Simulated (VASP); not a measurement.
## CsCl: cell size and functional

Which functional gives which lattice for CsCl? The starting structure is a measured crystal structure from the Crystallography Open Database. The first relaxation on each setting starts from this cell expanded by 3 % in volume.

Program: VASP 6.6.1. Level of theory: Kohn-Sham DFT with plane waves and PAW; PBEsol, LDA, PBE, PBEsol + D3(BJ), r2SCAN and r2SCAN + rVV10. Results are calculated unless marked as measured.

## Step 1: The structure

It takes space group Pm-3m (No. 221, cubic). The conventional cell has a = 4.123 Å, b = 4.123 Å, c = 4.123 Å, α = 90.00°, β = 90.00°, γ = 90.00°. Cs has 8 Cl at 3.57 Å nearest. Nearest to Cl lie 8 Cs at 3.57 Å. Farther neighbours and most contacts between anions are not listed.

Coordinates:

```xyz
2
Lattice="4.1230 0.0000 0.0000 0.0000 4.1230 0.0000 0.0000 0.0000 4.1230" Properties=species:S:1:pos:R:3 pbc="T T T"
Cs    0.0000    0.0000    0.0000
Cl    2.0615    2.0615    2.0615
```

## Step 2: Relaxation with PBEsol

PBEsol restores the gradient expansion of exchange and is tuned for the cells of solids. This run starts from the cell of an earlier relaxation, which isn't shown; the restart sets up the plane waves anew.

INCAR reads:

```
SYSTEM = CsCl
PREC = Accurate
ENCUT = 450
EDIFF = 1E-06
NELM = 100
ISMEAR = 0
SIGMA = 0.03
LREAL = .FALSE.
ALGO = Normal
GGA = PS
NBANDS = 14
LORBIT = 11
LWAVE = .FALSE.
LCHARG = .FALSE.
KPAR = 4
IBRION = 2
NSW = 50
ISIF = 3
EDIFFG = -0.006
```

POSCAR reads:

```
CsCl
1.0
    4.0720446399      0.0000000000      0.0000000000
    0.0000000000      4.0720446399      0.0000000000
    0.0000000000      0.0000000000      4.0720446399
Cs Cl
1 1
Direct
    0.0000000000      0.0000000000      0.0000000000
    0.5000000000      0.5000000000      0.5000000000
```

KPOINTS reads:

```
Automatic mesh
0
Gamma
6 6 6
0 0 0
```

PAW data sets: Cs_sv and Cl (PBE family, release 64).

Command:

```sh
$ mpirun -np 4 vasp_std
```

Output:

```text
[banner, memory and clock lines left out]
running    4 mpi-ranks, on    1 nodes
 distrk:  each k-point on    1 cores,    4 groups
 distr:  one band on    1 cores,    1 groups

 POSCAR found type information on POSCAR CsCl
 POSCAR found :  2 types and       2 ions
|                                                                             |
|               ----> ADVICE to this user running VASP <----                  |
|                                                                             |
|     You enforced a specific xc type in the INCAR file but a different       |
|     [... a line on the potential file left out ...]
|     I HOPE YOU KNOW WHAT YOU ARE DOING!                                     |
|                                                                             |

 LDA part: xc-table for (Slater+PW92), standard interpolation
 POSCAR, INCAR and KPOINTS ok, starting setup
 FFT: planning ... GRIDC
 FFT: planning ... GRID_SOFT
 FFT: planning ... GRID
 WAVECAR not read
 entering main loop
       N       E                     dE             d eps       ncg     rms          rms(c)
DAV:   1     0.875853389716E+02    0.87585E+02   -0.63664E+03   560   0.885E+02
DAV:   2    -0.722985076048E+00   -0.88308E+02   -0.81079E+02   770   0.165E+02
DAV:   3    -0.713850809811E+01   -0.64155E+01   -0.63920E+01   776   0.482E+01
DAV:   4    -0.719558570601E+01   -0.57078E-01   -0.57068E-01   626   0.563E+00
DAV:   5    -0.719622981368E+01   -0.64411E-03   -0.64410E-03   734   0.606E-01    0.214E+00
DAV:   6    -0.688644618106E+01    0.30978E+00   -0.35055E-01   668   0.368E+00    0.146E+00
DAV:   7    -0.684686969052E+01    0.39576E-01   -0.11953E-01   686   0.200E+00    0.915E-01
DAV:   8    -0.684548865870E+01    0.13810E-02   -0.14194E-02   644   0.774E-01    0.147E-01
DAV:   9    -0.684531608433E+01    0.17257E-03   -0.18017E-03   698   0.259E-01    0.852E-02
DAV:  10    -0.684540875669E+01   -0.92672E-04   -0.21547E-04   626   0.108E-01    0.135E-02
DAV:  11    -0.684541741090E+01   -0.86542E-05   -0.23852E-05   668   0.331E-02    0.102E-02
DAV:  12    -0.684541663574E+01    0.77516E-06   -0.59345E-06   668   0.153E-02
   1 F= -.68454166E+01 E0= -.68454166E+01  d E =-.684542E+01
 curvature:   0.00 expect dE= 0.000E+00 dE for cont linesearch  0.000E+00
 trial: gam= 0.00000 g(F)=  0.000E+00 g(S)=  0.315E-05 ort = 0.000E+00 (trialstep = 0.100E+01)
 search vector abs. value=  0.315E-05
 reached required accuracy - stopping structural energy minimisation
```

It took 3.8 s on 4 MPI ranks of AMD EPYC 7R43, shared host; peak memory 0.5 GiB; 12 s of CPU time.

The logs omit lines about the potential files and the build; timing stands in the text.

OUTCAR, selected parts (step 2):

```text
ion  position               nearest neighbor table
   1  0.000  0.000  0.000-
   2  0.500  0.500  0.500-

  LATTYP: Found a simple cubic cell.
 ALAT       =     4.0720446399

 Subroutine GETGRP returns: Found 48 space group operations
 (whereof 48 operations were pure point group operations)

The static configuration has the point symmetry O_h .

 Found     20 irreducible k-points:

   k-points           NKPTS =     20   k-points in BZ     NKDIM =     20   number of bands    NBANDS=     14

   dimension x,y,z NGX =    28 NGY =   28 NGZ =   28
   dimension x,y,z NGXF=    56 NGYF=   56 NGZF=   56

   ENCUT  =  450.0 eV  33.07 Ry    5.75 a.u.   7.04  7.04  7.04*2*pi/ulx,y,z

   NELECT =      16.0000    total number of electrons

 k-points in reciprocal lattice and weights: Automatic mesh
   0.00000000  0.00000000  0.00000000       0.005
   0.16666667  0.00000000  0.00000000       0.028
   0.33333333  0.00000000  0.00000000       0.028
   0.50000000  0.00000000  0.00000000       0.014
   0.16666667  0.16666667  0.00000000       0.056
   0.33333333  0.16666667  0.00000000       0.111
   0.50000000  0.16666667  0.00000000       0.056
   0.33333333  0.33333333  0.00000000       0.056
   0.50000000  0.33333333  0.00000000       0.056
[...]
0.50000000  0.50000000  0.33333333       0.028
   0.50000000  0.50000000  0.50000000       0.005

 average (electrostatic) potential at core
       1 -48.8324       2 -92.9932

 E-fermi :  -0.0153

 k-point     1 :       0.0000    0.0000    0.0000
  band No.  band energies     occupation
    ...
      4      -5.9808      2.00000
      5      -5.9808      2.00000
      6      -0.2089      2.00000
      7      -0.2089      2.00000
      8      -0.2089      2.00000
      9       5.0054      0.00000
     10       5.0082      0.00000
     11       5.0082      0.00000
     12       9.9189      0.00000
     13       9.9189      0.00000
    ...

 k-point     2 :       0.1667    0.0000    0.0000
  band No.  band energies     occupation
    ...
      4      -5.9401      2.00000
      5      -5.9401      2.00000
      6      -0.5980      2.00000
      7      -0.2768      2.00000
      8      -0.2768      2.00000
      9       5.2034      0.00000
     10       5.6070      0.00000
     11       5.7711      0.00000
     12       9.6896      0.00000
     13       9.6896      0.00000
    ...

 k-point     3 :       0.3333    0.0000    0.0000
  band No.  band energies     occupation
    ...
      4      -5.8555      2.00000
      5      -5.8555      2.00000
      6      -1.2317      2.00000
      7      -0.4188      2.00000
      8      -0.4188      2.00000
      9       5.7172      0.00000
     10       6.7956      0.00000
     11       7.5688      0.00000
     12       9.4356      0.00000
     13       9.4356      0.00000
    ...

  Total       -0.0066017     -0.0066017     -0.0066017     -0.0000000     -0.0000000     -0.0000000
  in kB       -0.1566506     -0.1566506     -0.1566506     -0.0000000     -0.0000000     -0.0000000
  external PRESSURE =      -0.1566506 kB  Pullay stress =       0.0000000 kB

  energy-cutoff  :      450.00
  volume of cell :       67.52
      direct lattice vectors                 reciprocal lattice vectors
     4.072044640  0.000000000  0.000000000     0.245576876  0.000000000  0.000000000
     0.000000000  4.072044640  0.000000000     0.000000000  0.245576876  0.000000000
     0.000000000  0.000000000  4.072044640     0.000000000  0.000000000  0.245576876

 POSITION                                       TOTAL-FORCE (eV/Angst)
 -----------------------------------------------------------------------------------
      0.00000      0.00000      0.00000         0.000000      0.000000      0.000000
      2.03602      2.03602      2.03602         0.000000      0.000000      0.000000
 -----------------------------------------------------------------------------------
    total drift:                                0.000000      0.000000      0.000000

  FREE ENERGIE OF THE ION-ELECTRON SYSTEM (eV)
  ---------------------------------------------------
  free  energy   TOTEN  =        -6.8454166357 eV

  energy  without entropy=       -6.8454166357  energy(sigma->0) =       -6.84541664

 reached required accuracy - stopping structural energy minimisation

 total charge
# of ion       s       p       d       tot
------------------------------------------
    1        1.849   4.691   0.035   6.575
    2        1.581   3.521   0.000   5.102
--------------------------------------------------
tot          3.430   8.213   0.035  11.678

[... 3 further parts left out ...]
```

CONTCAR:

```
CsCl
   1.00000000000000
     4.0720446398999997    0.0000000000000000    0.0000000000000000
     0.0000000000000000    4.0720446398999997    0.0000000000000000
     0.0000000000000000    0.0000000000000000    4.0720446398999997
  Cs              Cl
     1     1
Direct
     0.0000000000000000    0.0000000000000000    0.0000000000000000
     0.5000000000000000    0.5000000000000000    0.5000000000000000
```

The PAW data sets were made with PBE, which is usual practice but a small mismatch for other functionals. The run keeps the 48 symmetry operations of its start, so it cannot find a distortion of lower symmetry.

With PBEsol the relaxed cell holds 33.760 Å³ an atom, -3.66 % against the measured cell, with a = 4.072 Å.

## Step 3: Relaxation with LDA

LDA, the lowest rung, knows the local density alone. This run starts from the cell of an earlier relaxation, which isn't shown; the restart sets up the plane waves anew.

INCAR, as its differences from that of step 2:

```diff
@@ -9,3 +9,3 @@
 ALGO = Normal
-GGA = PS
+GGA = CA
 NBANDS = 14
```

POSCAR reads:

```
CsCl
1.0
    3.9739115954      0.0000000000      0.0000000000
    0.0000000000      3.9739115954      0.0000000000
    0.0000000000      0.0000000000      3.9739115954
Cs Cl
1 1
Direct
    0.0000000000      0.0000000000      0.0000000000
    0.5000000000      0.5000000000      0.5000000000
```

KPOINTS is that of step 2.

The projector-augmented-wave data sets are Cs_sv and Cl (LDA family, release 64).

Command:

```sh
$ mpirun -np 4 vasp_std
```

Output:

```text
[banner, memory and clock lines left out]
running    4 mpi-ranks, on    1 nodes
[...]
LDA part: xc-table for (Slater(with rela. corr.)+CA(PZ))
 , standard interpolation
 POSCAR, INCAR and KPOINTS ok, starting setup
[...]
entering main loop
       N       E                     dE             d eps       ncg     rms          rms(c)
DAV:   1     0.848534014071E+02    0.84853E+02   -0.66302E+03   560   0.916E+02
DAV:   2    -0.187301385478E+01   -0.86726E+02   -0.80136E+02   816   0.159E+02
DAV:   3    -0.762558829124E+01   -0.57526E+01   -0.57221E+01   782   0.459E+01
DAV:   4    -0.767306644191E+01   -0.47478E-01   -0.47472E-01   626   0.514E+00
[...]
DAV:  10    -0.730937005109E+01   -0.77418E-05   -0.11429E-04   614   0.750E-02    0.146E-02
DAV:  11    -0.730937186883E+01   -0.18177E-05   -0.94029E-06   650   0.208E-02    0.665E-03
DAV:  12    -0.730937112668E+01    0.74215E-06   -0.30206E-06   644   0.113E-02
   1 F= -.73093711E+01 E0= -.73093711E+01  d E =-.730937E+01
[...]
reached required accuracy - stopping structural energy minimisation
```

It took 4.8 s on 4 MPI ranks; peak memory 0.44 GiB.

Parts of OUTCAR (step 3):

```text
  Total       -0.0024048     -0.0024048     -0.0024048      0.0000000      0.0000000     -0.0000000
  in kB       -0.0613941     -0.0613941     -0.0613941      0.0000000      0.0000000     -0.0000000
  external PRESSURE =      -0.0613941 kB  Pullay stress =       0.0000000 kB

 POSITION                                       TOTAL-FORCE (eV/Angst)
 -----------------------------------------------------------------------------------
      0.00000      0.00000      0.00000         0.000000      0.000000      0.000000
      1.98696      1.98696      1.98696         0.000000      0.000000      0.000000
 -----------------------------------------------------------------------------------
    total drift:                                0.000000      0.000000      0.000000

  FREE ENERGIE OF THE ION-ELECTRON SYSTEM (eV)
  ---------------------------------------------------
  free  energy   TOTEN  =        -7.3093711267 eV

  energy  without entropy=       -7.3093711267  energy(sigma->0) =       -7.30937113

[... 2 parts as in an earlier step ...]

[... 2 further parts left out ...]
[key lines of the parts left out:]
E-fermi :   0.3778
```

With LDA the relaxed cell holds 31.378 Å³ an atom, -10.46 % against the measured cell, with a = 3.974 Å. That is -7.06 % from PBEsol.

## Step 4: Relaxation with PBE

PBE, the usual starting point, adds the gradient of the density. This run starts from the cell of an earlier relaxation, which isn't shown; the restart sets up the plane waves anew.

INCAR, as its differences from that of step 3:

```diff
@@ -9,3 +9,3 @@
 ALGO = Normal
-GGA = CA
+GGA = PE
 NBANDS = 14
```

POSCAR reads:

```
CsCl
1.0
    4.2041975190      0.0000000000      0.0000000000
    0.0000000000      4.2041975190      0.0000000000
    0.0000000000      0.0000000000      4.2041975190
Cs Cl
1 1
Direct
    0.0000000000      0.0000000000      0.0000000000
    0.5000000000      0.5000000000      0.5000000000
```

KPOINTS is that of step 3.

PAW data sets: Cs_sv and Cl (PBE family, release 64).

Command:

```sh
$ mpirun -np 4 vasp_std
```

Output:

```text
[banner, memory and clock lines left out]
running    4 mpi-ranks, on    1 nodes
[...]
LDA part: xc-table for (Slater+PW92), standard interpolation
 POSCAR, INCAR and KPOINTS ok, starting setup
[...]
entering main loop
       N       E                     dE             d eps       ncg     rms          rms(c)
DAV:   1     0.873020028817E+02    0.87302E+02   -0.64105E+03   560   0.883E+02
DAV:   2    -0.110036917655E+00   -0.87412E+02   -0.80487E+02   818   0.165E+02
DAV:   3    -0.690928069771E+01   -0.67992E+01   -0.67713E+01   752   0.491E+01
DAV:   4    -0.697651974932E+01   -0.67239E-01   -0.67233E-01   644   0.604E+00
[...]
DAV:  10    -0.654105233877E+01   -0.22373E-03   -0.35553E-04   614   0.142E-01    0.115E-02
DAV:  11    -0.654106209251E+01   -0.97537E-05   -0.19975E-05   650   0.321E-02    0.120E-02
DAV:  12    -0.654106220934E+01   -0.11683E-06   -0.82980E-06   626   0.177E-02
   1 F= -.65410622E+01 E0= -.65410622E+01  d E =-.654106E+01
[...]
reached required accuracy - stopping structural energy minimisation
```

Run time: 4.4 s. Hardware: 4 MPI ranks; peak memory 0.56 GiB; 14 s of CPU time.

OUTCAR, selected parts (step 4):

```text
  Total        0.0064978      0.0064978      0.0064978      0.0000000      0.0000000      0.0000000
  in kB        0.1400963      0.1400963      0.1400963      0.0000000      0.0000000      0.0000000
  external PRESSURE =       0.1400963 kB  Pullay stress =       0.0000000 kB

 POSITION                                       TOTAL-FORCE (eV/Angst)
 -----------------------------------------------------------------------------------
      0.00000      0.00000      0.00000         0.000000      0.000000      0.000000
      2.10210      2.10210      2.10210         0.000000      0.000000      0.000000
 -----------------------------------------------------------------------------------
    total drift:                                0.000000      0.000000      0.000000

  FREE ENERGIE OF THE ION-ELECTRON SYSTEM (eV)
  ---------------------------------------------------
  free  energy   TOTEN  =        -6.5410622093 eV

  energy  without entropy=       -6.5410622093  energy(sigma->0) =       -6.54106221

[... 2 parts as in an earlier step ...]

[... 2 further parts left out ...]
[key lines of the parts left out:]
E-fermi :  -0.4194
```

With PBE the relaxed cell holds 37.155 Å³ an atom, +6.03 % against the measured cell, with a = 4.204 Å. That is +10.06 % from PBEsol.

## Step 5: Relaxation with PBEsol + D3(BJ)

D3 with Becke-Johnson damping keeps a finite attraction at short range. This run starts from the cell of an earlier relaxation, which isn't shown; the restart sets up the plane waves anew.

INCAR, as its differences from that of step 4:

```diff
@@ -9,3 +9,4 @@
 ALGO = Normal
-GGA = PE
+GGA = PS
+IVDW = 12
 NBANDS = 14
```

POSCAR reads:

```
CsCl
1.0
    3.9914027101      0.0000000000      0.0000000000
    0.0000000000      3.9914027101      0.0000000000
    0.0000000000      0.0000000000      3.9914027101
Cs Cl
1 1
Direct
    0.0000000000      0.0000000000      0.0000000000
    0.5000000000      0.5000000000      0.5000000000
```

KPOINTS is that of step 4.

Command:

```sh
$ mpirun -np 4 vasp_std
```

Output:

```text
[banner, memory and clock lines left out]
running    4 mpi-ranks, on    1 nodes
[...]
[... a notice as in an earlier step ...]

 LDA part: xc-table for (Slater+PW92), standard interpolation
 POSCAR, INCAR and KPOINTS ok, starting setup
[...]
entering main loop
       N       E                     dE             d eps       ncg     rms          rms(c)
DAV:   1     0.856577640053E+02    0.85658E+02   -0.65276E+03   560   0.899E+02
DAV:   2    -0.104481153062E+01   -0.86703E+02   -0.80807E+02   812   0.164E+02
DAV:   3    -0.711512293562E+01   -0.60703E+01   -0.60532E+01   770   0.474E+01
DAV:   4    -0.716553279969E+01   -0.50410E-01   -0.50403E-01   614   0.542E+00
[...]
DAV:  11    -0.682937670949E+01   -0.81282E-05   -0.23048E-05   680   0.336E-02    0.971E-03
DAV:  12    -0.682937561092E+01    0.10986E-05   -0.44397E-06   698   0.140E-02    0.141E-03
DAV:  13    -0.682937566746E+01   -0.56545E-07   -0.25000E-07   304   0.326E-03
   1 F= -.73141782E+01 E0= -.73141782E+01  d E =-.731418E+01
[...]
reached required accuracy - stopping structural energy minimisation
```

Wall time 4 s (4 MPI ranks); peak memory 0.53 GiB; 13 s of CPU time.

From OUTCAR (step 5):

```text
 Edisp (eV)   -0.48480

  Total       0.00350     0.00350     0.00350    -0.00000    -0.00000     0.00000
  in kB       0.08824     0.08824     0.08824    -0.00000    -0.00000     0.00000
  external pressure =        0.09 kB  Pullay stress =        0.00 kB

 POSITION                                       TOTAL-FORCE (eV/Angst)
 -----------------------------------------------------------------------------------
      0.00000      0.00000      0.00000         0.000000      0.000000      0.000000
      1.99570      1.99570      1.99570         0.000000      0.000000      0.000000
 -----------------------------------------------------------------------------------
    total drift:                                0.000000      0.000000      0.000000

  FREE ENERGIE OF THE ION-ELECTRON SYSTEM (eV)
  ---------------------------------------------------
  free  energy   TOTEN  =        -7.3141781584 eV

  energy  without entropy=       -7.3141781584  energy(sigma->0) =       -7.31417816

[... 2 parts as in an earlier step ...]

[... 2 further parts left out ...]
[key lines of the parts left out:]
E-fermi :   0.3477
```

With PBEsol + D3(BJ) the relaxed cell holds 31.794 Å³ an atom, -9.27 % against the measured cell, with a = 3.991 Å. That is -5.82 % from PBEsol.

(Continued in part 2 of 2.)

[Lines on the potential files, build, host, timing and source positions are cut from VASP's logs without a mark.]

[Logs are printed without paths, hosts, clocks, repeated set-up lines and the standing remarks that a program may print on its own settings, such as how far it seeks lower states.]

[Hosts, paths, dates, database ids (printed as entryN), source tags and the programs' standing remarks are cut or masked in the printed files.]
